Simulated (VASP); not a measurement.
# Cs2AgSbBr6 (Fm-3m) in VASP: a series of runs, part 2 of 3

VASP 6.6.1. The steps go on from the part before.

### 3 Single point, PBEsol (33.00 Å³/atom)

This run uses another cell than the first one, of 33.00 Å³/atom.

INCAR reads:

```
ALGO = Normal
EDIFF = 1E-6
ENCUT = 520
GGA = PS
ISIF = 2
ISMEAR = 0
LASPH = True
LCHARG = False
LREAL = False
LWAVE = False
NBANDS = 49
NELM = 100
PREC = Accurate
SIGMA = 0.02
```

KPOINTS reads:

```
k-points
0
Gamma
  4 4 4
```

POSCAR reads:

```
Cs2AgSbBr6
1.0
    0.0000000000      5.4850356316      5.4850356316
    5.4850356316      0.0000000000      5.4850356316
    5.4850356316      5.4850356316      0.0000000000
Cs Ag Sb Br
2 1 1 6
Direct
    0.7500000000      0.7500000000      0.7500000000
    0.2500000000      0.2500000000      0.2500000000
    0.5000000000      0.5000000000      0.5000000000
    0.0000000000      0.0000000000      0.0000000000
    0.7478735504      0.2521264496      0.2521264496
    0.2521264496      0.2521264496      0.7478735504
    0.2521264496      0.7478735504      0.7478735504
    0.2521264496      0.7478735504      0.2521264496
    0.7478735504      0.2521264496      0.7478735504
    0.7478735504      0.7478735504      0.2521264496
```

Potentials or basis: VASP PAW PBE potentials, release 64 (Cs_sv, Ag, Sb, Br).

On the command line:

```console
$ cat potpaw_PBE.64/Cs_sv/POTCAR potpaw_PBE.64/Ag/POTCAR potpaw_PBE.64/Sb/POTCAR potpaw_PBE.64/Br/POTCAR > POTCAR
$ mpirun -np 1 vasp_std > vasp.out
```

Run time: 4.7 min. Hardware: 1 thread of Intel Xeon 8259CL, shared host; peak memory 0.57 GiB.

It converged, with:

- Free energy: -31.6381 eV
- Pressure: 0.9 GPa
- Band gap on the k mesh: 0.57 eV (least direct gap 1.92 eV)

Levels at points of the mesh, in eV from the valence-band top:
| k point | band 34 | band 35 | band 36 | band 37 | band 38 | band 39 | band 40 | band 41 | band 42 | band 43 |
| --- | --- | --- | --- | --- | --- | --- | --- | --- | --- | --- |
| (0.00, 0.00, 0.00) | -1.70 | -1.70 | -1.70 | -1.13 | -1.13 | 1.57 | 1.57 | 1.57 | 3.15 | 3.83 |
| (0.50, 0.00, 0.00) | -2.07 | -2.07 | -1.73 | -1.73 | -1.53 | 0.57 | 3.17 | 3.17 | 4.47 | 4.58 |
| (0.50, 0.50, 0.00) | -2.10 | -2.10 | -1.73 | -1.13 | 0.00 | 2.11 | 2.11 | 2.49 | 4.14 | 4.83 |

Caveat: semilocal functionals underestimate gaps, and a narrow one can read as zero; the PAW data sets were made with another functional, which shifts forces and pressure a little; spin-orbit coupling is left out, which moves the levels of the heavy elements. A k mesh can miss the band edges.

### 4 Single point, PBEsol

This run uses another cell than the first one, of 34.02 Å³/atom.

INCAR reads:

```
SYSTEM = Cs2AgSbBr6
PREC = Accurate
ENCUT = 520
EDIFF = 1E-6
ISMEAR = 0
SIGMA = 0.02
LREAL = .FALSE.
LASPH = .TRUE.
NELM = 80
ALGO = Normal
ISIF = 2
LWAVE = .FALSE.
LCHARG = .FALSE.
GGA = PS
NBANDS = 49
```

KPOINTS reads:

```
Automatic mesh
0
G
  4 4 4
  0 0 0
```

POSCAR reads:

```
Cs2AgSbBr6
1.0
    0.0000000000      5.5410092488      5.5410092488
    5.5410092488      0.0000000000      5.5410092488
    5.5410092488      5.5410092488      0.0000000000
Cs Ag Sb Br
2 1 1 6
Direct
    0.7500000000      0.7500000000      0.7500000000
    0.2500000000      0.2500000000      0.2500000000
    0.5000000000      0.5000000000      0.5000000000
    0.0000000000      0.0000000000      0.0000000000
    0.7485422721      0.2514577279      0.2514577279
    0.2514577279      0.2514577279      0.7485422721
    0.2514577279      0.7485422721      0.7485422721
    0.2514577279      0.7485422721      0.2514577279
    0.7485422721      0.2514577279      0.7485422721
    0.7485422721      0.7485422721      0.2514577279
```

Potentials or basis: VASP PAW PBE potentials, release 64 (Cs_sv, Ag, Sb, Br).

On the command line:

```console
$ cat potpaw_PBE.64/Cs_sv/POTCAR potpaw_PBE.64/Ag/POTCAR potpaw_PBE.64/Sb/POTCAR potpaw_PBE.64/Br/POTCAR > POTCAR
$ mpirun -np 1 vasp_std > vasp.out
```

OUTCAR:

```text
SYSTEM = Cs2AgSbBr6
   PREC = Accurate
   ENCUT = 520
   EDIFF = 1E-6
   ISMEAR = 0
   LREAL = .FALSE.
   LASPH = .TRUE.
   NELM = 80
   ISIF = 2
   GGA = PS

 ion  position               nearest neighbor table
   1  0.750  0.750  0.750-
   2  0.250  0.250  0.250-
   3  0.500  0.500  0.500-   5 2.75   6 2.75   7 2.75   8 2.75   9 2.75  10 2.75
   4  0.000  0.000  0.000-   5 2.79   6 2.79   7 2.79   8 2.79   9 2.79  10 2.79
   5  0.749  0.251  0.251-   3 2.75   4 2.79
   6  0.251  0.251  0.749-   3 2.75   4 2.79
   7  0.251  0.749  0.749-   3 2.75   4 2.79
   8  0.251  0.749  0.251-   3 2.75   4 2.79
   9  0.749  0.251  0.749-   3 2.75   4 2.79
  10  0.749  0.749  0.251-   3 2.75   4 2.79

  LATTYP: Found a face centered cubic cell.
 ALAT       =    11.0820184976

  Lattice vectors:

 A1 = (   0.0000000000,   5.5410092488,   5.5410092488)
 A2 = (   5.5410092488,   0.0000000000,   5.5410092488)
 A3 = (   5.5410092488,   5.5410092488,   0.0000000000)

[... 180 lines left out ...]

 k-point     1 :       0.0000    0.0000    0.0000
  band No.  band energies     occupation
      1     -19.1993      2.00000
      2     -19.1908      2.00000
      3     -13.3619      2.00000
      4     -12.7984      2.00000
      5     -12.7984      2.00000
      6     -12.7984      2.00000
[... 405 lines left out ...]
     48       7.4976      0.00000
     49       7.8499      0.00000

------------------------ aborting loop because EDIFF is reached ----------------------------------------

  FORCE on cell =-STRESS in cart. coord.  units (eV):
  Direction    XX          YY          ZZ          XY          YZ          ZX
  --------------------------------------------------------------------------------------
  -------------------------------------------------------------------------------------
  Total       -0.0022370     -0.0022370     -0.0022370      0.0000000      0.0000000      0.0000000
  in kB       -0.0105338     -0.0105338     -0.0105338      0.0000000      0.0000000      0.0000000
  external PRESSURE =      -0.0105338 kB  Pullay stress =       0.0000000 kB

 VOLUME and BASIS-vectors are now :
 -----------------------------------------------------------------------------
  energy-cutoff  :      520.00
  volume of cell :      340.25
      direct lattice vectors                 reciprocal lattice vectors
     0.000000000  5.541009249  5.541009249    -0.090236269  0.090236269  0.090236269
     5.541009249  0.000000000  5.541009249     0.090236269 -0.090236269  0.090236269
     5.541009249  5.541009249  0.000000000     0.090236269  0.090236269 -0.090236269

 POSITION                                       TOTAL-FORCE (eV/Angst)
 -----------------------------------------------------------------------------------
      8.31151      8.31151      8.31151         0.000000     -0.000000     -0.000000
      2.77050      2.77050      2.77050         0.000000      0.000000     -0.000000
      5.54101      5.54101      5.54101         0.000000      0.000000      0.000000
      0.00000      0.00000      0.00000         0.000000      0.000000      0.000000
      2.78666      5.54101      5.54101        -0.003354      0.000000      0.000000
      5.54101      5.54101      2.78666         0.000000      0.000000     -0.003354
      8.29536      5.54101      5.54101         0.003354      0.000000      0.000000
      5.54101      2.78666      5.54101         0.000000     -0.003354      0.000000
      5.54101      8.29536      5.54101         0.000000      0.003354      0.000000
      5.54101      5.54101      8.29536         0.000000      0.000000      0.003354
 -----------------------------------------------------------------------------------
    total drift:                                0.000000      0.000000      0.000000

  FREE ENERGIE OF THE ION-ELECTRON SYSTEM (eV)
  ---------------------------------------------------
  free  energy   TOTEN  =       -31.6671130293 eV

  energy  without entropy=      -31.6671130293  energy(sigma->0) =      -31.66711303
```

OSZICAR:

```text
N       E                     dE             d eps       ncg     rms          rms(c)
DAV:   1     0.534149193451E+03    0.53415E+03   -0.30822E+04   784   0.130E+03
DAV:   2     0.202678422721E+02   -0.51388E+03   -0.49915E+03  1029   0.235E+02
DAV:   3    -0.319463866028E+02   -0.52214E+02   -0.51951E+02   926   0.830E+01
DAV:   4    -0.328100825243E+02   -0.86370E+00   -0.86208E+00   959   0.120E+01
DAV:   5    -0.328224617270E+02   -0.12379E-01   -0.12374E-01   975   0.144E+00    0.984E+00
DAV:   6    -0.317161290977E+02    0.11063E+01   -0.22552E+00   934   0.918E+00    0.643E+00
DAV:   7    -0.316697490865E+02    0.46380E-01   -0.11274E+00   911   0.349E+00    0.256E+00
DAV:   8    -0.316650770956E+02    0.46720E-02   -0.72692E-02   928   0.975E-01    0.862E-01
DAV:   9    -0.316664628635E+02   -0.13858E-02   -0.78960E-03   919   0.341E-01    0.210E-01
DAV:  10    -0.316669324692E+02   -0.46961E-03   -0.70446E-04   976   0.127E-01    0.845E-02
DAV:  11    -0.316670966804E+02   -0.16421E-03   -0.22481E-04   928   0.621E-02    0.211E-02
DAV:  12    -0.316671101817E+02   -0.13501E-04   -0.13451E-05   952   0.186E-02    0.848E-03
DAV:  13    -0.316671123062E+02   -0.21244E-05   -0.39226E-06   848   0.803E-03    0.272E-03
DAV:  14    -0.316671130293E+02   -0.72311E-06   -0.10126E-06   592   0.456E-03
   1 F= -.31667113E+02 E0= -.31667113E+02  d E =-.530553E-28
```

stdout:

```text
POSCAR found type information on POSCAR CsAgSbBr
 POSCAR found :  4 types and      10 ions
 scaLAPACK will be used
 -----------------------------------------------------------------------------
|                                                                             |
|                                                                             |
|     You enforced a specific xc type in the INCAR file but a different       |
|     I HOPE YOU KNOW WHAT YOU ARE DOING!                                     |
|                                                                             |
 -----------------------------------------------------------------------------

 LDA part: xc-table for (Slater+PW92), standard interpolation
 POSCAR, INCAR and KPOINTS ok, starting setup
 FFT: planning ... GRIDC
 FFT: planning ... GRID_SOFT
 FFT: planning ... GRID
 WAVECAR not read
 entering main loop
```

Wall time 5 min (1 thread of Intel Xeon 8259CL, shared host); peak memory 0.57 GiB.

Results:

```yaml
Free_energy: -31.6671 eV
Pressure: 0.0 GPa
Largest_force: 0.003 eV/Å
Band_gap_on_the_k_mesh: 0.63 eV (least direct gap 1.93 eV)
```

Forces on the atoms (eV/Å):
```
Cs   0.000  0.000  0.000
Cs   0.000  0.000  0.000
Ag   0.000  0.000  0.000
Sb   0.000  0.000  0.000
Br  -0.003  0.000  0.000
Br   0.000  0.000 -0.003
Br   0.003  0.000  0.000
Br   0.000 -0.003  0.000
Br   0.000  0.003  0.000
Br   0.000  0.000  0.003
```

Caveat: semilocal functionals underestimate gaps, and a narrow one can read as zero; the PAW data sets were made with another functional, which shifts forces and pressure a little; spin-orbit coupling is left out, which moves the levels of the heavy elements.

(Part 2 of 3 ends here.)
